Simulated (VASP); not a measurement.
# Mo3CS6O in VASP: single point with PBEsol

Aim: the single point of Mo3CS6O with PBEsol.

All numbers are computed with VASP 6.6.1; they aren't measurements. Logs are shortened: lines on timing, memory, paths and dates and some standing lists are left out, and cuts for length are marked.

## (1) The cell of the first run

The cell holds a slab with vacuum, 11 atoms: a = 3.120 Å, b = 6.347 Å, c = 26.810 Å, α = 90.00°, β = 90.00°, γ = 104.23°.

## (2) Single point, PBEsol

Input file INCAR:

```
PREC     = Accurate       # precision mode
ENCUT    = 520            # plane-wave cutoff, eV
EDIFF    = 1E-7           # SCF threshold, eV
ISMEAR   = 0              # smearing method
SIGMA    = 0.1            # smearing width, eV
LREAL    = F              # projectors in reciprocal space
LASPH    = T              # aspherical terms in the spheres
NELM     = 60             # most SCF steps
ALGO     = Normal         # electronic algorithm
ISIF     = 2              # what is computed and relaxed
LWAVE    = F              # write WAVECAR
LCHARG   = F              # write CHGCAR
LDIPOL   = T            
IDIPOL   = 3            
DIPOL    = 0.5 0.5 0.475
GGA      = PS             # functional
ISYM     = 0            
NBANDS   = 55             # bands
```

Input file KPOINTS:

```
Automatic mesh
0
Gamma
  10 5 1
```

Input file POSCAR:

```
Mo3CS6O
1.0
    3.1204068985      0.0000000000      0.0000000000
   -1.5602034493      6.1523257996      0.0000000000
    0.0000000000      0.0000000000     26.8097815148
S Mo C O
6 3 1 1
Direct
    0.8927219699      0.7854433176      0.3170484621
    0.1715894381      0.3431782540      0.3660351419
    0.4248773628      0.8497541034      0.4167594451
    0.7080531554      0.4160951899      0.4629781812
    0.9536951578      0.9074024840      0.5169107779
    0.2072580385      0.4145166222      0.5766016211
    0.5321557040      0.0643107858      0.3415418020
    0.0637110493      0.1274185170      0.4414706648
    0.5956761075      0.1913664548      0.5333643588
    0.5349881894      0.0699529298      0.6059006449
    0.5042231648      0.0083878412      0.6461257005
```

Potentials or basis: VASP PAW PBE potentials, release 64 (S, Mo_sv, C, O).

Command:

```
$ cat potpaw_PBE.64/S/POTCAR potpaw_PBE.64/Mo_sv/POTCAR potpaw_PBE.64/C/POTCAR potpaw_PBE.64/O/POTCAR > POTCAR
$ mpirun -np 1 vasp_std > vasp.out
```

OUTCAR:

```text
PREC = Accurate
   ENCUT = 520
   EDIFF = 1E-7
   ISMEAR = 0
   LREAL = F
   LASPH = T
   NELM = 60
   ISIF = 2
   GGA = PS
   ISYM = 0

 ion  position               nearest neighbor table
   1  0.893  0.785  0.317-   7 2.41   7 2.41
   2  0.172  0.343  0.366-   7 2.41   7 2.41   8 2.42
   3  0.425  0.850  0.417-   8 2.41   8 2.41   7 2.41
   4  0.708  0.416  0.463-   9 2.34   8 2.43   8 2.43
   5  0.954  0.907  0.517-   9 2.38   9 2.38   8 2.43
   6  0.207  0.415  0.577-   9 2.38   9 2.38
   7  0.532  0.064  0.342-   3 2.41   2 2.41   1 2.41   2 2.41   1 2.41   8 3.12   8 3.12
   8  0.064  0.127  0.441-   3 2.41   3 2.41   2 2.42   4 2.43   4 2.43   5 2.43   9 2.94   9 2.94
                             7 3.12   7 3.12
   9  0.596  0.191  0.533-  10 2.08   4 2.34   6 2.38   6 2.38   5 2.38   5 2.38   8 2.94   8 2.94

  10  0.535  0.070  0.606-  11 1.14   9 2.08
  11  0.504  0.008  0.646-  10 1.14

IMPORTANT INFORMATION: All symmetrisations will be switched off!
NOSYMM: (Re-)initialisation of all symmetry stuff for point group C_1.

----------------------------------------------------------------------------------------

                                     Primitive cell

  volume of cell :     514.6877

  direct lattice vectors                    reciprocal lattice vectors
     3.120406899  0.000000000  0.000000000     0.320471026  0.081270078  0.000000000
    -1.560203449  6.152325800  0.000000000     0.000000000  0.162540157  0.000000000
     0.000000000  0.000000000 26.809781515     0.000000000  0.000000000  0.037299819

  length of vectors
     3.120406899  6.347073936 26.809781515     0.330615342  0.162540157  0.037299819

  position of ions in fractional coordinates (direct lattice)
     0.892721970  0.785443318  0.317048462
     0.171589438  0.343178254  0.366035142
     0.424877363  0.849754103  0.416759445
     0.708053155  0.416095190  0.462978181
     0.953695158  0.907402484  0.516910778
     0.207258039  0.414516622  0.576601621
     0.532155704  0.064310786  0.341541802
     0.063711049  0.127418517  0.441470665
     0.595676107  0.191366455  0.533364359
     0.534988189  0.069952930  0.605900645
     0.504223165  0.008387841  0.646125701

  ion indices of the primitive-cell ions
   primitive index   ion index
                 1           1
                 2           2
                 3           3
                 4           4
                 5           5
                 6           6
                 7           7
                 8           8
                 9           9
                10          10
                11          11

----------------------------------------------------------------------------------------

 KPOINTS: Automatic mesh

Automatic generation of k-mesh.
 Grid dimensions read from file:
 generate k-points for:   10    5    1

 Generating k-lattice:

  Cartesian coordinates                     Fractional coordinates (reciprocal lattice)
     0.032047103  0.008127008  0.000000000     0.100000000 -0.000000000  0.000000000
     0.000000000  0.032508031  0.000000000     0.000000000  0.200000000  0.000000000
     0.000000000  0.000000000  0.037299819     0.000000000  0.000000000  1.000000000

  Length of vectors
     0.033061534  0.032508031  0.037299819

  Shift w.r.t. Gamma in fractional coordinates (k-lattice)
     0.000000000  0.000000000  0.000000000

 -----------------------------------------------------------------------------
|                                                                             |
|           W    W    AA    RRRRR   N    N  II  N    N   GGGG   !!!           |
|           W    W   A  A   R    R  NN   N  II  NN   N  G    G  !!!           |
|           W    W  A    A  R    R  N N  N  II  N N  N  G       !!!           |
|           W WW W  AAAAAA  RRRRR   N  N N  II  N  N N  G  GGG   !            |
|           WW  WW  A    A  R   R   N   NN  II  N   NN  G    G                |
|           W    W  A    A  R    R  N    N  II  N    N   GGGG   !!!           |
|                                                                             |
|     Your reciprocal lattice and k-lattice belong to different lattice       |
|     classes:                                                                |
|                                                                             |
|        The reciprocal lattice is base centered orthorhombic,                |
|        whereas your k-lattice is simple monoclinic.                         |
|                                                                             |
|     Results are often still useful ...                                      |
|                                                                             |
 -----------------------------------------------------------------------------

 WARNING: IBZKPT: internal override: KBLOWUP is changed to .FALSE.
      ... skipping the blow-up phase ...

 Subroutine IBZKPT returns following result:
 ===========================================

 Found     26 irreducible k-points:

 Following reciprocal coordinates:
            Coordinates               Weight
  0.000000  0.000000  0.000000      1.000000
  0.100000  0.000000  0.000000      2.000000
  0.200000  0.000000  0.000000      2.000000
  0.300000  0.000000  0.000000      2.000000
  0.400000  0.000000  0.000000      2.000000
  0.500000  0.000000  0.000000      1.000000
[... 16 lines left out ...]
 -0.400000  0.400000  0.000000      2.000000
 -0.300000  0.400000  0.000000      2.000000
 [... further k-points ...]
   k-points           NKPTS =     26   k-points in BZ     NKDIM =     26   number of bands    NBANDS=     55
   number of dos      NEDOS =    301   number of ions     NIONS =     11
   total plane-waves  NPLWV = 230400
   dimension x,y,z NGX =    24 NGY =   48 NGZ =  200
   dimension x,y,z NGXF=    48 NGYF=   96 NGZF=  400
   ions per type =               6   3   1   1
   NGX,Y,Z   is equivalent  to a cutoff of  12.79, 12.57, 12.40 a.u.
   NGXF,Y,Z  is equivalent  to a cutoff of  25.57, 25.14, 24.80 a.u.
 SYSTEM =  unknown system
   PREC   = accura    normal or accurate (medium, high low for compatibility)
   ISTART =      0    job   : 0-new  1-cont  2-samecut
   ICHARG =      2    charge: 1-file 2-atom 10-const
   ISPIN  =      1    spin polarized calculation?
   LNONCOLLINEAR =      F non collinear calculations
   LSORBIT =      F    spin-orbit coupling
   LASPH  =      T    aspherical Exc in radial PAW
   ENCUT  =  520.0 eV  38.22 Ry    6.18 a.u.   5.80 11.80 49.85*2*pi/ulx,y,z
   NELM   =     60;   NELMIN=  2; NELMDL= -5     # of ELM steps
   EDIFF  = 0.1E-06   stopping-criterion for ELM
   LREAL  =      F    real-space projection
   EDIFFG = 0.1E-05   stopping-criterion for IOM
   NSW    =      0    number of steps for IOM
   IBRION =     -1    ionic relax: 0-MD 1-quasi-New 2-CG
   NFREE  =      0    steps in history (QN), initial steepest desc. (CG)
   ISIF   =      2    stress and relaxation
   ISYM   =      0    0-nonsym 1-usesym 2-fastsym
   POTIM  = 0.5000    time-step for ionic-motion
   TEBEG  =    0.0;   TEEND  =   0.0 temperature during run
   PSTRESS=    0.0 pullay stress
   NELECT =      88.0000    total number of electrons
   NUPDOWN=      -1.0000    fix difference up-down
   EMIN   =  10.00;   EMAX   =-10.00  energy-range for DOS
   EFERMI =   0.00;   METHOD = LEGACY
   ISMEAR =     0;   SIGMA  =   0.10  broadening in eV -4-tet -1-fermi 0-gaus
   EFERMI_NEDOS =   21; number of points for ismear=-14 and -15
   IALGO  =     38    algorithm
   IMIX   =      4    mixing-type and parameters
     AMIX     =   0.40;   BMIX     =  1.00
     AMIX_MAG =   1.60;   BMIX_MAG =  1.00
  volume/ion in A,a.u.               =      46.79       315.75
  Fermi-wavevector in a.u.,A,eV,Ry     =   0.908631  1.717065 11.233122  0.825611
  Thomas-Fermi vector in A             =   2.032581
   LORBIT       =      0    0 simple, 1 ext, 2 COOP (PROOUT), +10 PAW based schemes
   GGA     = PS    functional components
   LHFCALC =     F    Hartree Fock is set to
   AEXX    =    0.0000 exact exchange contribution
   IVDW    =     0    specifies the selected vdW correction
   LEPSILON=     F    determine dielectric tensor
   LRPA    =     F    only Hartree local field effects (RPA)
 non-spin polarized calculation
 Gauss-broadening in eV      SIGMA  =   0.10
  energy-cutoff  :      520.00
  volume of cell :      514.69
 maximum number of plane-waves:     13886
   NGX = 11   NGY = 23   NGZ = 99

 dipolmoment           0.000000      0.000000     -1.179656 electrons x Angstroem

 number of electron      88.0000000 magnetization

 dipolmoment           0.000000      0.000000      0.067403 electrons x Angstroem

 Free energy of the ion-electron system (eV)
  ---------------------------------------------------
  ext. energy  EPLUGINS =         0.00000000
  ---------------------------------------------------
  free energy    TOTEN  =       -81.98247449 eV

  energy without entropy =      -81.95282125  energy(sigma->0) =      -81.96764787

 E-fermi :  -0.9174     XC(G=0):  -4.3499

 val. band max:       -0.9595439606   @ k =   0.5000   0.0000   0.0000
 cond. band min:      -0.9171366882   @ k =   0.2000   0.0000   0.0000
 fundamental gap:      0.0424072725
 Fermi energy:        -0.9173580047

 k-point     1 :       0.0000    0.0000    0.0000
  band No.  band energies     occupation
      1     -62.6055      2.00000
      2     -62.2531      2.00000
      3     -62.1799      2.00000
      4     -36.8413      2.00000
      5     -36.6614      2.00000
      6     -36.6258      2.00000
[... 47 lines left out ...]
     54       2.3701      0.00000
[... 1333 lines left out ...]
     54       2.2704      0.00000
     55       2.4038      0.00000

 [... further k-points ...]

------------------------ aborting loop because EDIFF is reached ----------------------------------------

 vacuum level on the upper side and lower side of the slab       (xc-potential included)         0.204        -0.417

  FORCE on cell =-STRESS in cart. coord.  units (eV):
  Direction    XX          YY          ZZ          XY          YZ          ZX
  --------------------------------------------------------------------------------------
  -------------------------------------------------------------------------------------
  Total        0.6619316     -3.1768408     -1.5583576      0.0004607      0.1855749     -0.0002117
  in kB        2.0605344     -9.8892238     -4.8510290      0.0014341      0.5776783     -0.0006591
  external PRESSURE =      -4.2265728 kB  Pullay stress =       0.0000000 kB

 VOLUME and BASIS-vectors are now :
 -----------------------------------------------------------------------------
  energy-cutoff  :      520.00
  volume of cell :      514.69
      direct lattice vectors                 reciprocal lattice vectors
     3.120406899  0.000000000  0.000000000     0.320471026  0.081270078  0.000000000
    -1.560203449  6.152325800  0.000000000     0.000000000  0.162540157  0.000000000
     0.000000000  0.000000000 26.809781515     0.000000000  0.000000000  0.037299819

 POSITION                                       TOTAL-FORCE (eV/Angst)
 -----------------------------------------------------------------------------------
      1.56020      4.83230      8.50000        -0.000086      1.686310     -0.630345
      0.00000      2.11134      9.81332         0.000073      0.164850     -1.187181
      0.00000      5.22796     11.17323         0.000040      0.719414     -1.040964
      1.56022      2.55995     12.41234        -0.000016     -0.001545      0.010826
      1.56018      5.58264     13.85827        -0.000027     -0.006567      0.006286
     -0.00000      2.55024     15.45856        -0.000001     -0.006240      0.004412
      1.56020      0.39566      9.15666         0.000224     -2.585421      2.849901
      0.00001      0.78392     11.83573        -0.000094      0.010697     -0.010534
      1.56018      1.17735     14.29938         0.000246      0.006556      0.000477
      1.56024      0.43037     16.24406        -0.000033      0.327473     -0.910358
      1.56029      0.05160     17.32249        -0.000325     -0.315527      0.907481
 -----------------------------------------------------------------------------------
    total drift:                               -0.000300      0.001129      0.000527

  FREE ENERGIE OF THE ION-ELECTRON SYSTEM (eV)
  ---------------------------------------------------
  free  energy   TOTEN  =       -81.9824744933 eV

  energy  without entropy=      -81.9528212508  energy(sigma->0) =      -81.96764787

 vacuum level on the upper side and lower side of the slab         4.486         3.853
```

It took 45 min on 1 thread of AMD EPYC (Zen 3), shared host; peak memory 0.89 GiB.

What came out:

```yaml
Free_energy: -81.9825 eV
Largest_force: 3.848 eV/Å
Band_gap_on_the_k_mesh: zero (bands 44 and 45 overlap by 0.47 eV)
```

Forces in eV/Å, atoms in the order of the input:
```
S    0.000  1.686 -0.630
S    0.000  0.165 -1.187
S    0.000  0.719 -1.041
S    0.000 -0.002  0.011
S    0.000 -0.007  0.006
S    0.000 -0.006  0.004
Mo   0.000 -2.585  2.850
Mo   0.000  0.011 -0.011
Mo   0.000  0.007  0.000
C    0.000  0.327 -0.910
O    0.000 -0.316  0.907
```

Caveat: the PAW data sets were made with another functional, which shifts forces and pressure a little.

The gap in the log of VASP goes by the Fermi energy; the results here count the filled bands.